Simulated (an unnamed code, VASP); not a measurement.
**AlRu: VASP beside the unnamed code**

Aim: how closely do two programs agree when they are given the same cell, functional and k mesh? The cell is taken from a series of runs on this material, whose earlier steps may have relaxed, scaled, displaced or heated it; both programs get it as it stands.

Main program and level: unnamed code; plane waves, with VASP 6.6.1 beside it; PBEsol.

## Step 1: The structure

It takes space group Cmmm (No. 65, orthorhombic). Conventional cell: a = 4.199 Å, b = 4.293 Å, c = 2.952 Å, α = 90.00°, β = 90.00°, γ = 90.00°. Nearest to Al lie 8 Ru at 2.57 to 2.61 Å. Nearest to Ru lie 8 Al at 2.57 to 2.61 Å. Farther neighbours are not listed.

Structure file:

```cif
data_structure
_symmetry_space_group_name_H-M 'P 1'
_symmetry_Int_Tables_number 1
_cell_length_a 3.0026
_cell_length_b 3.0026
_cell_length_c 2.9524
_cell_angle_alpha 90.000
_cell_angle_beta 90.000
_cell_angle_gamma 88.736
_cell_volume 26.61
loop_
_atom_site_label
_atom_site_type_symbol
_atom_site_fract_x
_atom_site_fract_y
_atom_site_fract_z
_atom_site_occupancy
Al1 Al 0.00000 0.00000 0.00000 1
Ru2 Ru 0.50000 0.50000 0.50000 1
```

## Step 2: unnamed code: zone-centre phonons, PBEsol

The unnamed code runs on its PAW soft_1 files.

Second derivatives magnify differences that forces hide, and they need a tight electronic threshold.

Contents of input.yaml:

```yaml
crystal:
  lattice:
    - [3.0024018388, 0.0331247383, 0.0]
    - [0.0331247383, 3.0024018388, 0.0]
    - [0.0, 0.0, 2.9523648839]
  atoms:
    - { symbol: Al, position: [0.0, 0.0, 0.0] }
    - { symbol: Ru, position: [0.5, 0.5, 0.5] }
kpoints:
  mp_grid: { grid: [16, 16, 16] }
hamiltonian:
  xc: pbesol
  pseudopotentials: { kind: paw, paw: { folder: soft_1 }, xc_functional: pbe }
scf:
  occupations: { method: methfessel_paxton, width: 0.2 }
output:
  eigenvalues: true
phonons:
  method: dfpt
```

Started as:

```sh
> dft run input.yaml --threads 4 --pin off --max-ram 10240MiB --backend cpu --events-out ev --progress --plain --runs-dir out
```

Numbers of over 12 decimals in the logs are rounded to 6 here.

What it wrote:

```text
zone centre: on kpoints.mp_grid the ground state, and the responses unless they are solved on pairs of k-points, stand on 1170 of the mesh's 4096 k-points, reduced under 4 symmetry operations, with k and −k counted as one. Each operation leaves every solved displacement unchanged or reverses it
Engine: dft, x86_64-unknown-linux-gnu
Pseudopotentials: kind: paw
Pseudopotential: Al, paw, valence charge 3, recommended cutoff 420 eV (normal), soft_1/Al.paw
Pseudopotential: Ru, paw, valence charge 16, recommended cutoff 420 eV (normal), soft_1/Ru.paw
Functional definition: PBEsol
  exchange = pbesol_x
  correlation = pbesol_c
Crystal: 2 atoms, lattice volume = 26.611 Å³
Basis set: ecut = 420 eV, 493 PW (Γ), exchange–correlation on 48×48×40 points (8 copies of the dense FFT grid, shifted against one another)
Bands: 14, of which v1, the nominal top of the filled ones, is band 10 counted from 1 (9 counted from 0)
Symmetry: 8 space group operations
k-points: 1170 of 4096 (irreducible under 4 space group operations)
Non-local potential: Al, projectors of the file, l = 0: 2, l = 1: 2, l = 2: 1
Non-local potential: Ru, projectors of the file, l = 0: 3, l = 1: 2, l = 2: 2, l = 3: 1
PAW form: soft (Blöchl's): semilocal exchange-correlation on the pseudo side does not see the compensation charge
PAW frozen core: Al, regenerated for the run's functional, and the local potential with it (the file was generated under x = pbe(κ = 0.804, μ = 0.219515), c = pbe(β = 0.066725))
PAW frozen core: Ru, regenerated for the run's functional, and the local potential with it (the file was generated under x = pbe(κ = 0.804, μ = 0.219515), c = pbe(β = 0.066725))
PAW one-centre angular grid: Al, 110 points (default); XC on 64 Gauss nodes
PAW one-centre angular grid: Ru, 590 points (default); XC on 64 Gauss nodes
Initial density: superposition of atomic densities (chi_scale 0.1, normalization cell, long waves kept (reshape's long-wave potential 0.00 eV rms))
Initial wavefunctions: pseudopotential atomic-orbital guess
Functional: x = pbesol(κ = 0.804, μ = 0.123457), c = pbesol(β = 0.046)
SCF iter   1: F=—  HF=-6343.369865 eV  |F-HF|=—  |Δ(HF+E_count)|=         —  Δρ=1.16e-1  dr2=4.28e0  ethr=3.10e-3  ⟨swp⟩=4.8  Hψ=77537  notcnv=0
preconditioner: auto → none  [metal: Δε(μ)=0.002 eV  Ē_g=8.814 eV  σ=0.200 eV  W_gap=0.01  n_scr=6 (ndim 8)  ℏωp=23.9 eV  f_vac=0.000  D(μ)=1.43/eV (n_scr^D=18)  sad-step TF]
SCF iter   2: F=—  HF=-6342.708275 eV  |F-HF|=—  |Δ(HF+E_count)|=   6.62e-1  S|Δr|=    0.00e0  Δρ=6.91e-2  dr2=1.58e0  ethr=3.10e-3  ⟨swp⟩=3.0  Hψ=38188  notcnv=0  defer=76
SCF iter   3: F=—  HF=-6342.340400 eV  |F-HF|=—  |Δ(HF+E_count)|=   3.68e-1  S|Δr|=    0.00e0  Δρ=3.82e-3  dr2=3.71e-3  ethr=3.10e-3  ⟨swp⟩=2.2  Hψ=27738  notcnv=0  defer=76
SCF iter   4: F=—  HF=-6342.339873 eV  |F-HF|=—  |Δ(HF+E_count)|=   5.27e-4  S|Δr|=    0.00e0  Δρ=4.95e-4  dr2=1.50e-5  ethr=1.95e-5  ⟨swp⟩=1.6  Hψ=27697  notcnv=0  defer=76
SCF iter   5: F=—  HF=-6342.339885 eV  |F-HF|=—  |Δ(HF+E_count)|=   1.17e-5  S|Δr|=    0.00e0  Δρ=1.72e-4  dr2=5.30e-6  ethr=7.90e-8  ⟨swp⟩=2.0  Hψ=27448  notcnv=0  defer=76
SCF iter   6: F=—  HF=-6342.339884 eV  |F-HF|=—  |Δ(HF+E_count)|=   1.39e-6  S|Δr|=    0.00e0  Δρ=2.92e-5  dr2=1.16e-7  ethr=2.79e-8  ⟨swp⟩=2.9  Hψ=28442  notcnv=0  defer=76
SCF iter   7: F=—  HF=-6342.339882 eV  |F-HF|=—  |Δ(HF+E_count)|=   1.21e-6  S|Δr|=    0.00e0  Δρ=6.52e-6  dr2=8.24e-9  ethr=6.11e-10  ⟨swp⟩=2.4  Hψ=27382  notcnv=0  defer=76
SCF iter   8: F=—  HF=-6342.339882 eV  |F-HF|=—  |Δ(HF+E_count)|=   2.62e-9  S|Δr|=    0.00e0  Δρ=1.26e-6  dr2=2.51e-10  ethr=4.34e-11  ⟨swp⟩=2.6  Hψ=26419  notcnv=0  defer=76
SCF iter   9: F=-6342.339882 eV  HF=-6342.339882 eV  |F-HF|=2.73e-12  |Δ(HF+E_count)|=  9.82e-11  S|Δr|=    0.00e0  Δρ=1.49e-7  dr2=4.53e-12  ethr=1.00e-12  ⟨swp⟩=5.6  Hψ=66129  notcnv=0
SCF 1 converged in 9 iterations: F = -6342.339882 eV  dr2 = 4.53e-12
  greatest PAW one-centre occupation: 1.000 electrons in one spin orbital (limit 2), on the Ru atom at site 1 (counted from 0), in its partial waves of l = 0
DFPT response loops at Γ: preconditioner auto → Kerker (q_TF=auto, 2.579 Å⁻¹) (partly filled bands, converged f_vac=0.000); β = 1.00, the filter's whole step (`scf.mixing.beta` (0.50) is not read by the response loops under this deck's `scf.mixing.preconditioner`; to damp them name `kerker` or `kerker_dos`, under which they read `scf.mixing.beta`, and type it under 1.00, their step now; both keys bind the ground state too); Broyden in place of MSR1
SCF converged after 9 iterations
Stability not checked: this state was not tested for a lower state beside it, because cold or Methfessel-Paxton smearing, or corrected tetrahedra, fill the levels in a way that the test cannot read (fill_not_monotonic; see scf.lower_state_search)
Free energy (F): -6342.339882 eV
Harris-Foulkes:  -6342.339882 eV  (|F-HF|=2.73e-12)
Internal energy: -6342.338560 eV  (E = F + TS)
E sigma→0 (E₀):  -6342.339552 eV
Entropy (-TS):   -0.001322 eV (-0.661 meV/atom)
Fermi energy:    16.014106 eV
--- Per-component energies (eV) ---
  E_band       = -121.820412
  E_kinetic    = 488.216599
  E_local      = -1806.909982  (includes V_loc(G=0)·N_el)
  E_nonlocal   = 427.452541
  E_hartree    = 654.271351
  E_xc         = -208.287033
  E_vxc        = -246.180802  (∫ρ·V_xc dr)
  E_paw        = -3898.586363  (= ΣΔE_a)
  E_vpaw       = -292.942040  (= ΣTr[D̂ρ^β])
  E_aug_tail   = 0.000646  (compensation charges beyond the density's cutoff)
  E_ewald      = -1998.768755
  E_core_change = 0.272436  (= ΣΔE_core)
  E_smearing   = -0.001322  (= −TS)
  E_closure    = 0.000000  (closes the sum)
  Σ components = -6342.339882   (vs F -6342.339882, Δ=0.00e0)
--- Band table (eV; the first three rows and the last of 1170) ---
  k-point 0: bands = [... 6 lower, 12.3741, 16.1148, 16.1779, 16.2792, 21.9092, 21.9437, 22.4416, 26.9488]
  k-point 1: bands = [... 6 lower, 12.4069, 16.0711, 16.1251, 16.1765, 22.0306, 22.0728, 22.0978, 26.8542]
  k-point 2: bands = [... 6 lower, 12.4889, 15.7916, 15.9070, 16.1548, 21.1219, 22.5232, 22.5232, 26.3866]
  k-point 1169: bands = [... 6 lower, 11.3602, 17.5734, 17.6967, 18.6200, 19.8990, 20.2028, 20.2556, 24.4575]
--- Phonons (Γ-DFPT): 4 representative perturbations + reference, on 1170 of 4096 k-points (Σ response iterations 12) ---
  k mesh reduced under 4 symmetry operations, with k and −k counted as one. Each operation leaves every solved displacement unchanged or reverses it
  ASR residual: 1.281e-4 → 0.000e0 eV/Å²; symmetrization residual: 1.143e-6 eV/Å²
  ASR residual per site (eV/Å²): 1.11e-5 1.28e-4
  Γ frequencies (cm⁻¹): 0.00 0.00 0.00 300.91 313.36 331.72
  non-analytic LO–TO correction: not included (Born effective charges unavailable; polar crystals: no LO–TO splitting at Γ)
```

Run time: 29 s. Hardware: 4 threads of Intel Xeon Platinum 8488C (Sapphire Rapids), shared host; peak memory 1.4 GiB.

The column dr2 measures how far the density is from self-consistency, as an energy; F and HF (Harris–Foulkes) agree once it is small.

(Part 1 of 2 ends here.)

[Lines on the potential files, build, host, timing and source positions are cut from VASP's logs without a mark.]

[Logs are printed without paths, hosts, clocks, repeated set-up lines and the standing remarks that a program may print on its own settings, such as how far it seeks lower states.]

[Hosts, paths, dates, database ids (printed as entryN), source tags and the programs' standing remarks are cut or masked in the printed files.]

[VASP runs that did not converge can be left out without a line of their own.]
